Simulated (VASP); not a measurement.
# Br (Cmce) in VASP: notebook

Br is run at these levels: PBE, PBEsol+D3(BJ); tasks: single point.

Everything below comes from runs of VASP 6.6.1. Logs are shortened: lines on timing, memory, paths and dates and some standing lists are left out, and cuts for length are marked.

### Step 1. The cell of the first run

The structure is orthorhombic, space group Cmce (No. 64). Conventional cell: a = 6.726 Å, b = 4.645 Å, c = 8.702 Å, α = 90.00°, β = 90.00°, γ = 90.00°. Within 3.0 Å of Br (site symmetry m) lie 1 Br at 2.29 Å.

### Step 2. Single point, PBE

INCAR

```
PREC = Accurate
ENCUT = 520
EDIFF = 1E-7
ISMEAR = -1
SIGMA = 0.1
LREAL = F
LASPH = T
NELM = 60
ALGO = Normal
ISIF = 2
LWAVE = F
LCHARG = F
GGA = PE
NBANDS = 22
```

KPOINTS

```
regular mesh
0
Gamma
  4 4 4
```

POSCAR

```
Br
1.0
    0.0000000000      0.0000000000      8.7023000000
    0.0000000000     -4.6451000000      0.0000000000
    3.3632500000      2.3225500000     -8.7023000000
Br
4
Direct
    0.1099000000      0.8651000000      0.0000000000
    0.6099000000      0.6349000000      0.0000000000
    0.8901000000      0.1349000000      0.0000000000
    0.3901000000      0.3651000000      0.0000000000
```

Potentials or basis: VASP PAW PBE potentials, release 64 (Br).

Command:

```bash
> cat potpaw_PBE.64/Br/POTCAR > POTCAR
> mpirun -np 1 vasp_std > vasp.out
```

OUTCAR:

```text
PREC = Accurate
   ENCUT = 520
   EDIFF = 1E-7
   ISMEAR = -1
   LREAL = F
   LASPH = T
   NELM = 60
   ISIF = 2
   GGA = PE

 ion  position               nearest neighbor table
   1  0.110  0.865  0.000-   3 2.29
   2  0.610  0.635  0.000-   4 2.29
   3  0.890  0.135  0.000-   1 2.29
   4  0.390  0.365  0.000-   2 2.29

  LATTYP: Found a base centered orthorhombic cell.
 ALAT       =     4.6451000000
 B/A-ratio  =     1.4480850789
 C/A-ratio  =     1.8734365245

  Lattice vectors:

 A1 = (  -3.3632500000,   2.3225500000,   0.0000000000)
 A2 = (   3.3632500000,   2.3225500000,   0.0000000000)
 A3 = (   0.0000000000,   0.0000000000,  -8.7023000000)

Analysis of symmetry for initial positions (statically):
=====================================================================
 Subroutine PRICEL returns:
 Original cell was already a primitive cell.

 Routine SETGRP: Setting up the symmetry group for a
 base centered orthorhombic supercell.

 Subroutine GETGRP returns: Found  8 space group operations
 (whereof  4 operations were pure point group operations)
 out of a pool of  8 trial point group operations.

The static configuration has the point symmetry C_2h.
 The point group associated with its full space group is D_2h.

Analysis of symmetry for dynamics (positions and initial velocities):
=====================================================================
 Subroutine PRICEL returns:
 Original cell was already a primitive cell.

 Routine SETGRP: Setting up the symmetry group for a
 base centered orthorhombic supercell.

 Subroutine GETGRP returns: Found  8 space group operations
 (whereof  4 operations were pure point group operations)
 out of a pool of  8 trial point group operations.

The dynamic configuration has the point symmetry C_2h.
 The point group associated with its full space group is D_2h.

 Subroutine INISYM returns: Found  8 space group operations
 (whereof  4 operations are pure point group operations),
 and found     1 'primitive' translations

----------------------------------------------------------------------------------------

                                     Primitive cell

  volume of cell :     135.9528

  direct lattice vectors                    reciprocal lattice vectors
     0.000000000  0.000000000  8.702300000     0.297331450  0.000000000  0.114912150
     0.000000000 -4.645100000  0.000000000     0.148665725 -0.215280618  0.000000000
     3.363250000  2.322550000 -8.702300000     0.297331450  0.000000000  0.000000000

[... 83 lines left out ...]
   EDIFF  = 0.1E-06   stopping-criterion for ELM
   LREAL  =      F    real-space projection
   EDIFFG = 0.1E-05   stopping-criterion for IOM
   NSW    =      0    number of steps for IOM
   IBRION =     -1    ionic relax: 0-MD 1-quasi-New 2-CG
   NFREE  =      0    steps in history (QN), initial steepest desc. (CG)
   ISIF   =      2    stress and relaxation
   ISYM   =      2    0-nonsym 1-usesym 2-fastsym
   POTIM  = 0.5000    time-step for ionic-motion
   TEBEG  =    0.0;   TEEND  =   0.0 temperature during run
   PSTRESS=    0.0 pullay stress
   NELECT =      28.0000    total number of electrons
   NUPDOWN=      -1.0000    fix difference up-down
   EMIN   =  10.00;   EMAX   =-10.00  energy-range for DOS
   EFERMI =   0.00;   METHOD = LEGACY
   ISMEAR =    -1;   SIGMA  =   0.10  broadening in eV -4-tet -1-fermi 0-gaus
   EFERMI_NEDOS =   21; number of points for ismear=-14 and -15
   IALGO  =     38    algorithm
   IMIX   =      4    mixing-type and parameters
     AMIX     =   0.40;   BMIX     =  1.00
     AMIX_MAG =   1.60;   BMIX_MAG =  1.00
  volume/ion in A,a.u.               =      33.99       229.36
  Fermi-wavevector in a.u.,A,eV,Ry     =   0.966788  1.826965 12.717090  0.934680
  Thomas-Fermi vector in A             =   2.096619
   LORBIT       =      0    0 simple, 1 ext, 2 COOP (PROOUT), +10 PAW based schemes
   GGA     = PE    functional components
   LHFCALC =     F    Hartree Fock is set to
   AEXX    =    0.0000 exact exchange contribution
   IVDW    =     0    specifies the selected vdW correction
   LEPSILON=     F    determine dielectric tensor
   LRPA    =     F    only Hartree local field effects (RPA)
 non-spin polarized calculation
  energy-cutoff  :      520.00
  volume of cell :      135.95
 maximum number of plane-waves:      3697
 NGX is ok and might be reduce to    70
   NGX = 33   NGY = 17   NGZ = 35

 number of electron      28.0000002 magnetization

 Free energy of the ion-electron system (eV)
  ---------------------------------------------------
  ext. energy  EPLUGINS =         0.00000000
  ---------------------------------------------------
  free energy    TOTEN  =        -6.37312403 eV

  energy without entropy =       -6.37301222  energy(sigma->0) =       -6.37306812

 E-fermi :   0.6519     XC(G=0):  -7.8584

 val. band max:       -0.3314121646   @ k =   0.5000   0.5000   0.0000
 cond. band min:       1.5444298360   @ k =   0.0000   0.0000   0.0000
 fundamental gap:      1.8758420006
 Fermi energy:         0.6518782465

 k-point     1 :       0.0000    0.0000    0.0000
  band No.  band energies     occupation
      1     -16.2666      2.00000
      2     -15.9526      2.00000
      3     -13.4411      2.00000
      4     -12.7738      2.00000
      5      -5.2591      2.00000
      6      -4.2634      2.00000
[... 514 lines left out ...]
     21       8.6505      0.00000
     22       8.6505      0.00000

------------------------ aborting loop because EDIFF is reached ----------------------------------------

  FORCE on cell =-STRESS in cart. coord.  units (eV):
  Direction    XX          YY          ZZ          XY          YZ          ZX
  --------------------------------------------------------------------------------------
  -------------------------------------------------------------------------------------
  Total        1.0238419      1.0968884      2.5796379      0.0000000     -0.0000000      0.0000000
  in kB       12.0657749     12.9266135     30.4005236      0.0000000     -0.0000000      0.0000000
  external PRESSURE =      18.4643040 kB  Pullay stress =       0.0000000 kB

 VOLUME and BASIS-vectors are now :
 -----------------------------------------------------------------------------
  energy-cutoff  :      520.00
  volume of cell :      135.95
      direct lattice vectors                 reciprocal lattice vectors
     0.000000000  0.000000000  8.702300000     0.297331450  0.000000000  0.114912150
     0.000000000 -4.645100000  0.000000000     0.148665725 -0.215280618  0.000000000
     3.363250000  2.322550000 -8.702300000     0.297331450  0.000000000  0.000000000

 POSITION                                       TOTAL-FORCE (eV/Angst)
 -----------------------------------------------------------------------------------
      0.00000     -4.01848      0.95638         0.000000      0.423228      0.772278
      0.00000     -2.94917      5.30753         0.000000     -0.423228      0.772278
      0.00000     -0.62662      7.74592         0.000000     -0.423228     -0.772278
      0.00000     -1.69593      3.39477         0.000000      0.423228     -0.772278
 -----------------------------------------------------------------------------------
    total drift:                               -0.000000     -0.000000      0.000000

  FREE ENERGIE OF THE ION-ELECTRON SYSTEM (eV)
  ---------------------------------------------------
  free  energy   TOTEN  =        -6.3731240298 eV

  energy  without entropy=       -6.3730122150  energy(sigma->0) =       -6.37306812
```

OSZICAR:

```text
N       E                     dE             d eps       ncg     rms          rms(c)
DAV:   1     0.176683892474E+03    0.17668E+03   -0.11455E+04   924   0.106E+03
DAV:   2     0.723060988192E+01   -0.16945E+03   -0.16366E+03  1328   0.181E+02
DAV:   3    -0.663617414787E+01   -0.13867E+02   -0.13811E+02  1184   0.596E+01
DAV:   4    -0.678595865788E+01   -0.14978E+00   -0.14974E+00  1110   0.736E+00
DAV:   5    -0.678726576501E+01   -0.13071E-02   -0.13070E-02  1160   0.694E-01    0.110E+01
DAV:   6    -0.648443696776E+01    0.30283E+00   -0.20515E-01  1068   0.237E+00    0.720E+00
DAV:   7    -0.638203073148E+01    0.10241E+00   -0.46664E-01  1092   0.352E+00    0.605E-01
DAV:   8    -0.637293312054E+01    0.90976E-02   -0.54122E-02  1002   0.123E+00    0.311E-01
DAV:   9    -0.637300688472E+01   -0.73764E-04   -0.10204E-03  1128   0.192E-01    0.709E-02
DAV:  10    -0.637312007769E+01   -0.11319E-03   -0.13389E-04  1062   0.693E-02    0.624E-02
DAV:  11    -0.637312276481E+01   -0.26871E-05   -0.27704E-05  1116   0.290E-02    0.723E-03
DAV:  12    -0.637312339493E+01   -0.63012E-06   -0.34311E-06  1074   0.101E-02    0.567E-03
DAV:  13    -0.637312395140E+01   -0.55647E-06   -0.13044E-06  1082   0.653E-03    0.333E-03
DAV:  14    -0.637312402982E+01   -0.78420E-07   -0.23022E-07  1058   0.264E-03
   1 F= -.63731240E+01 E0= -.63730681E+01  d E =-.111815E-03
```

stdout:

```text
POSCAR found type information on POSCAR Br
 POSCAR found :  1 types and       4 ions
 scaLAPACK will be used
 LDA part: xc-table for (Slater+PW92), standard interpolation
 POSCAR, INCAR and KPOINTS ok, starting setup
 FFT: planning ... GRIDC
 FFT: planning ... GRID_SOFT
 FFT: planning ... GRID
 WAVECAR not read
 entering main loop
```

It took 4.3 min on 1 thread of AMD EPYC, shared host; peak memory 0.39 GiB.

Results:

- Free energy: -6.3731 eV
- Pressure: 1.8 GPa
- Largest force: 0.881 eV/Å
- Band gap on the k mesh: 1.88 eV (least direct gap 1.92 eV)

Forces in eV/Å, atoms in the order of the input:
```
Br   0.000  0.423  0.772
Br   0.000 -0.423  0.772
Br   0.000 -0.423 -0.772
Br   0.000  0.423 -0.772
```

Caveat: this functional lacks dispersion, which holds the molecules together, so the pressure and a relaxed volume are unreliable; this functional lacks dispersion, which binds layers or chains, so the pressure and a relaxed spacing across them are unreliable. As with any semilocal functional, this PBE gap is likely too small.

### Step 3. Single point, PBEsol+D3(BJ)

INCAR

```
SYSTEM = Br
ALGO = Normal ; EDIFF = 1E-6
ENCUT = 520 ; GGA = PS
ISIF = 2 ; ISMEAR = 0
IVDW = 12 ; LASPH = .TRUE.
LCHARG = .FALSE. ; LREAL = .FALSE.
LWAVE = .FALSE. ; NBANDS = 22
NELM = 100 ; PREC = Accurate
SIGMA = 0.01
```

KPOINTS

```
k-points
0
G
  8 8 8
  0 0 0
```

POSCAR is that of step 2.

Potentials or basis: VASP PAW PBE potentials, release 64 (Br).

Command:

```bash
> cat potpaw_PBE.64/Br/POTCAR > POTCAR
> mpirun -np 1 vasp_std > vasp.out
```

It took 19 min on 1 thread of AMD EPYC, shared host; peak memory 0.52 GiB.

The run converged. Its results:

```yaml
Free_energy: -7.8797 eV
Pressure: -0.7 GPa
Largest_force: 0.745 eV/Å
Band_gap_on_the_k_mesh: 1.81 eV (least direct gap 1.86 eV)
Dispersion_energy_per_atom: -0.181 eV
```

Forces in eV/Å, atoms in the order of the input:
```
Br   0.000  0.324  0.671
Br   0.000 -0.324  0.671
Br   0.000 -0.324 -0.671
Br   0.000  0.324 -0.671
```

Stress tensor (GPa, compression positive):
```
-0.79  0.00  0.00
 0.00 -1.33  0.00
 0.00  0.00  0.02
```

Levels at points of the mesh, in eV from the valence-band top:
```
           k point  band 12  band 13  band 14  band 15  band 16  band 17
(0.00, 0.00, 0.00)    -0.37    -0.08    -0.04     1.82     2.58     5.77
(0.50, 0.00, 0.00)    -0.94    -0.64    -0.64     1.94     1.94     7.86
(0.00, 0.50, 0.00)    -0.84    -0.25    -0.25     2.49     2.49     6.98
(0.50, 0.50, 0.00)    -0.54     0.00     0.00     2.21     2.21     7.30
(0.00, 0.00, 0.50)    -1.18    -0.41    -0.02     1.87     2.26     7.15
(0.50, 0.00, 0.50)    -0.84    -0.06    -0.06     2.04     2.04     6.50
```

Caveat: the PAW data sets were made with another functional, which shifts forces and pressure a little. A k mesh can miss the band edges.
